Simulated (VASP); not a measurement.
Calculation: LDA (Ceperley-Alder, Perdew-Zunger), VASP's LDA PAW potentials (set 64) (plane waves; VASP). For the first row: Settings: 400 eV cut-off, 9×9×9 Γ-centred mesh, tetrahedra with Blöchl corrections, potentials Ga_d Sb.

```json
[
 {"system": "GaSb (zinc blende)", "energy (eV/atom)": "-4.3348"},
 {"system": "Ga (alpha)", "energy (eV/atom)": "-3.6049"},
 {"system": "Sb (a7)", "energy (eV/atom)": "-4.8139"}
]
```

The references are the elements' solids at the same level; no temperature or zero-point terms are added.   Spin-orbit coupling is left out.

**Question.** What is the formation energy per atom of GaSb?

**Answer.** The references average (1×(-3.6049) + 1×(-4.8139))/2 = -4.2094 eV, so the formation energy is -4.3348 − (-4.2094) = -0.125 eV/atom. Measured: -0.220 eV/atom at 298 K (as given by Yubo Zhang et al., npj Computational Materials (2018), doi:10.1038/s41524-018-0065-z).
